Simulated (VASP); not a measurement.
# LuHg (Pm-3m) in VASP: further runs, part 2 of 2

VASP 6.6.1. Earlier steps stand in the parts before.

### 4 Electric field gradients, LDA (24.87 Å³/atom)

This run uses another cell than the first one, of 24.87 Å³/atom.

INCAR reads:

```
ALGO = Normal ; EDIFF = 1E-8
ENCUT = 520 ; GGA = CA
ISIF = 2 ; ISMEAR = -1
LASPH = True ; LCHARG = False
LEFG = True ; LREAL = False
LWAVE = False ; NBANDS = 26
NELM = 100 ; PREC = Accurate
SIGMA = 0.05
```

KPOINTS reads:

```
k-points
0
Gamma
  10 10 10
```

POSCAR reads:

```
LuHg
1.0
    3.6777434505      0.0000000000      0.0000000000
    0.0000000000      3.6777434505      0.0000000000
    0.0000000000      0.0000000000      3.6777434505
Lu Hg
1 1
Direct
    0.5000000000      0.5000000000      0.5000000000
    0.0000000000      0.0000000000      0.0000000000
```

Potentials or basis: VASP PAW PBE potentials, release 64 (Lu, Hg).

Command:

```
$ cat potpaw_PBE.64/Lu/POTCAR potpaw_PBE.64/Hg/POTCAR > POTCAR
$ mpirun -np 1 vasp_std > vasp.out
```

OUTCAR:

```text
EDIFF = 1E-8
   ENCUT = 520
   GGA = CA
   ISIF = 2
   ISMEAR = -1
   LASPH = True
   LREAL = False
   NELM = 100
   PREC = Accurate

 ion  position               nearest neighbor table
   1  0.500  0.500  0.500-   2 3.19   2 3.19   2 3.19   2 3.19   2 3.19   2 3.19   2 3.19   2 3.19

   2  0.000  0.000  0.000-   1 3.19   1 3.19   1 3.19   1 3.19   1 3.19   1 3.19   1 3.19   1 3.19

  LATTYP: Found a simple cubic cell.
 ALAT       =     3.6777434505

  Lattice vectors:

 A1 = (   3.6777434505,   0.0000000000,   0.0000000000)
 A2 = (   0.0000000000,   3.6777434505,   0.0000000000)
 A3 = (   0.0000000000,   0.0000000000,   3.6777434505)

Analysis of symmetry for initial positions (statically):
=====================================================================
 Subroutine PRICEL returns:
 Original cell was already a primitive cell.

 Routine SETGRP: Setting up the symmetry group for a
 simple cubic supercell.

 Subroutine GETGRP returns: Found 48 space group operations
 (whereof 48 operations were pure point group operations)
 out of a pool of 48 trial point group operations.

The static configuration has the point symmetry O_h .

Analysis of symmetry for dynamics (positions and initial velocities):
=====================================================================
 Subroutine PRICEL returns:
 Original cell was already a primitive cell.

 Routine SETGRP: Setting up the symmetry group for a
 simple cubic supercell.

 Subroutine GETGRP returns: Found 48 space group operations
 (whereof 48 operations were pure point group operations)
 out of a pool of 48 trial point group operations.

The dynamic configuration has the point symmetry O_h .

 Subroutine INISYM returns: Found 48 space group operations
 (whereof 48 operations are pure point group operations),
 and found     1 'primitive' translations

----------------------------------------------------------------------------------------

                                     Primitive cell

  volume of cell :      49.7444

  direct lattice vectors                    reciprocal lattice vectors
     3.677743450  0.000000000  0.000000000     0.271905861  0.000000000  0.000000000
     0.000000000  3.677743450  0.000000000     0.000000000  0.271905861  0.000000000
     0.000000000  0.000000000  3.677743450     0.000000000  0.000000000  0.271905861

  length of vectors
     3.677743450  3.677743450  3.677743450     0.271905861  0.271905861  0.271905861

  position of ions in fractional coordinates (direct lattice)
     0.500000000  0.500000000  0.500000000
     0.000000000  0.000000000  0.000000000

  ion indices of the primitive-cell ions
   primitive index   ion index
                 1           1
                 2           2

----------------------------------------------------------------------------------------

 KPOINTS: k-points

Automatic generation of k-mesh.
 Grid dimensions read from file:
 generate k-points for:   10   10   10

[... 68 lines left out ...]
   NFREE  =      0    steps in history (QN), initial steepest desc. (CG)
   ISIF   =      2    stress and relaxation
   ISYM   =      2    0-nonsym 1-usesym 2-fastsym
   POTIM  = 0.5000    time-step for ionic-motion
   TEBEG  =    0.0;   TEEND  =   0.0 temperature during run
   PSTRESS=    0.0 pullay stress
   NELECT =      37.0000    total number of electrons
   NUPDOWN=      -1.0000    fix difference up-down
   EMIN   =  10.00;   EMAX   =-10.00  energy-range for DOS
   EFERMI =   0.00;   METHOD = LEGACY
   ISMEAR =    -1;   SIGMA  =   0.05  broadening in eV -4-tet -1-fermi 0-gaus
   EFERMI_NEDOS =   21; number of points for ismear=-14 and -15
   IALGO  =     38    algorithm
   IMIX   =      4    mixing-type and parameters
     AMIX     =   0.40;   BMIX     =  1.00
     AMIX_MAG =   1.60;   BMIX_MAG =  1.00
  volume/ion in A,a.u.               =      24.87       167.85
  Fermi-wavevector in a.u.,A,eV,Ry     =   1.483294  2.803020 29.935018  2.200162
  Thomas-Fermi vector in A             =   2.596974
   LORBIT       =      0    0 simple, 1 ext, 2 COOP (PROOUT), +10 PAW based schemes
   GGA     = CA    functional components
   LHFCALC =     F    Hartree Fock is set to
   AEXX    =    0.0000 exact exchange contribution
   IVDW    =     0    specifies the selected vdW correction
   LEPSILON=     F    determine dielectric tensor
   LRPA    =     F    only Hartree local field effects (RPA)
 non-spin polarized calculation
  energy-cutoff  :      520.00
  volume of cell :       49.74
 maximum number of plane-waves:      1376
 NGX is ok and might be reduce to    28
   NGX = 13   NGY = 13   NGZ = 13

 number of electron      36.9999983 magnetization

 Free energy of the ion-electron system (eV)
  ---------------------------------------------------
  ext. energy  EPLUGINS =         0.00000000
  ---------------------------------------------------
  free energy    TOTEN  =        -7.20173336 eV

  energy without entropy =       -7.19048734  energy(sigma->0) =       -7.19611035

 E-fermi :   2.9835     XC(G=0): -11.3890

 val. band max:        2.9819439588   @ k =   0.2000   0.2000   0.0000
 cond. band min:       2.9982252826   @ k =   0.2000   0.2000   0.1000
 fundamental gap:      0.0162813238
 Fermi energy:         2.9834634490

 k-point     1 :       0.0000    0.0000    0.0000
  band No.  band energies     occupation
      1     -53.7657      2.00000
      2     -24.5361      2.00000
      3     -24.5361      2.00000
      4     -24.5361      2.00000
      5      -5.5116      2.00000
      6      -4.7930      2.00000
[... 685 lines left out ...]
     25      10.8117      0.00000
     26      13.5504      0.00000

 [... further k-points ...]

------------------------ aborting loop because EDIFF is reached ----------------------------------------

  FORCE on cell =-STRESS in cart. coord.  units (eV):
  Direction    XX          YY          ZZ          XY          YZ          ZX
  --------------------------------------------------------------------------------------
  -------------------------------------------------------------------------------------
  Total       -2.2662410     -2.2662410     -2.2662410      0.0000000     -0.0000000      0.0000000
  in kB      -72.9915157    -72.9915157    -72.9915157      0.0000000     -0.0000000      0.0000000
  external PRESSURE =     -72.9915157 kB  Pullay stress =       0.0000000 kB

 VOLUME and BASIS-vectors are now :
 -----------------------------------------------------------------------------
  energy-cutoff  :      520.00
  volume of cell :       49.74
      direct lattice vectors                 reciprocal lattice vectors
     3.677743450  0.000000000  0.000000000     0.271905861  0.000000000  0.000000000
     0.000000000  3.677743450  0.000000000     0.000000000  0.271905861  0.000000000
     0.000000000  0.000000000  3.677743450     0.000000000  0.000000000  0.271905861

 POSITION                                       TOTAL-FORCE (eV/Angst)
 -----------------------------------------------------------------------------------
      1.83887      1.83887      1.83887         0.000000      0.000000      0.000000
      0.00000      0.00000      0.00000         0.000000      0.000000      0.000000
 -----------------------------------------------------------------------------------
    total drift:                                0.000000      0.000000      0.000000

  FREE ENERGIE OF THE ION-ELECTRON SYSTEM (eV)
  ---------------------------------------------------
  free  energy   TOTEN  =        -7.2017333616 eV

  energy  without entropy=       -7.1904873358  energy(sigma->0) =       -7.19611035

 Electric field gradients (V/A^2)
---------------------------------------------------------------------
 ion       V_xx      V_yy      V_zz      V_xy      V_xz      V_yz
---------------------------------------------------------------------
   1       0.000     0.000     0.000    -0.000    -0.000     0.000
   2      -0.000    -0.000     0.000    -0.000    -0.000     0.000
---------------------------------------------------------------------

 Electric field gradients after diagonalization (V/A^2)
 (convention: |V_zz| > |V_xx| > |V_yy|)
----------------------------------------------------------------------
 ion       V_xx      V_yy      V_zz     asymmetry (V_yy - V_xx)/ V_zz
----------------------------------------------------------------------
   1       0.000     0.000     0.000      -0.471
   2      -0.000     0.000    -0.000      -0.911
----------------------------------------------------------------------

           NMR quadrupolar parameters

 Cq : quadrupolar parameter    Cq=e*Q*V_zz/h
 eta: asymmetry parameters     (V_yy - V_xx)/ V_zz
 Q  : nuclear electric quadrupole moment in mb (millibarn)
----------------------------------------------------------------------
 ion       Cq(MHz)       eta       Q (mb)
----------------------------------------------------------------------
   1       0.000      -0.471       1.000
   2      -0.000      -0.911       1.000
----------------------------------------------------------------------
```

OSZICAR:

```text
N       E                     dE             d eps       ncg     rms          rms(c)
DAV:   1     0.216797336799E+03    0.21680E+03   -0.15820E+04  3920   0.449E+03
DAV:   2     0.117991778614E+02   -0.20500E+03   -0.19725E+03  3216   0.526E+02
DAV:   3    -0.693753041395E+01   -0.18737E+02   -0.18369E+02  3788   0.108E+02
DAV:   4    -0.769357571663E+01   -0.75605E+00   -0.74682E+00  4026   0.167E+01
DAV:   5    -0.771447388648E+01   -0.20898E-01   -0.20874E-01  3618   0.254E+00    0.598E+00
DAV:   6    -0.725106126152E+01    0.46341E+00   -0.13055E+00  3702   0.117E+01    0.317E+00
DAV:   7    -0.721380069509E+01    0.37261E-01   -0.11764E-01  3952   0.418E+00    0.152E+00
DAV:   8    -0.720176821427E+01    0.12032E-01   -0.23810E-02  4248   0.124E+00    0.147E-01
DAV:   9    -0.720169885035E+01    0.69364E-04   -0.12283E-03  4064   0.576E-01    0.881E-02
DAV:  10    -0.720173322425E+01   -0.34374E-04   -0.12958E-04  4214   0.106E-01    0.210E-02
DAV:  11    -0.720173360502E+01   -0.38076E-06   -0.14523E-05  3532   0.291E-02    0.582E-03
DAV:  12    -0.720173329615E+01    0.30887E-06   -0.13113E-06  3922   0.196E-02    0.393E-03
DAV:  13    -0.720173336025E+01   -0.64108E-07   -0.35443E-07  4122   0.109E-02    0.827E-04
DAV:  14    -0.720173336157E+01   -0.13169E-08   -0.13735E-08  2644   0.125E-03
   1 F= -.72017334E+01 E0= -.71961103E+01  d E =-.112460E-01
```

stdout:

```text
POSCAR found type information on POSCAR LuHg
 POSCAR found :  2 types and       2 ions
 scaLAPACK will be used
 -----------------------------------------------------------------------------
|                                                                             |
|                                                                             |
|     You enforced a specific xc type in the INCAR file but a different       |
|     I HOPE YOU KNOW WHAT YOU ARE DOING!                                     |
|                                                                             |
 -----------------------------------------------------------------------------

 LDA part: xc-table for (Slater(with rela. corr.)+CA(PZ))
 , standard interpolation
 POSCAR, INCAR and KPOINTS ok, starting setup
 FFT: planning ... GRIDC
 FFT: planning ... GRID_SOFT
 FFT: planning ... GRID
 WAVECAR not read
 entering main loop
ion   1

ion   2
```

Run time: 87 s. Hardware: 1 thread of AMD EPYC 7R13, shared host; peak memory 0.18 GiB.

Results:

| Item | Value |
| --- | --- |
| Free energy | -7.2017 eV |
| Pressure | -7.3 GPa |
| Band gap on the k mesh | zero (an odd number of electrons rules out a gap without spin polarisation) |
| Largest electric field gradient by atom | under 0.05 V/Å² on every atom |

Caveat: the cell stands under tension; the PAW data sets were made with another functional, which shifts forces and pressure a little; spin-orbit coupling is left out, which moves the levels of the heavy elements.

### 5 Overview

| cell | gap on the mesh (eV) | pressure (GPa) |
| --- | --- | --- |
| a = 3.631 Å, 2 atoms | none | -5.0 |
| a = 3.654 Å, 2 atoms | none | -6.2 |
| a = 3.678 Å, 2 atoms | none | -7.3 |

Alike in all rows: task electric field gradients; level LDA; potentials or basis VASP PAW PBE potentials, release 64 (Lu, Hg); no spin polarisation; k mesh 10 × 10 × 10; cutoff (eV) 520; smearing fermi-dirac 0.05 eV.

Caveats: the cell stands under tension; the PAW data sets were made with another functional, which shifts forces and pressure a little; spin-orbit coupling is left out, which moves the levels of the heavy elements.

Absolute energies hang on the potentials; compare differences alone.

The gap in the log of VASP goes by the Fermi energy; the results here count the filled bands.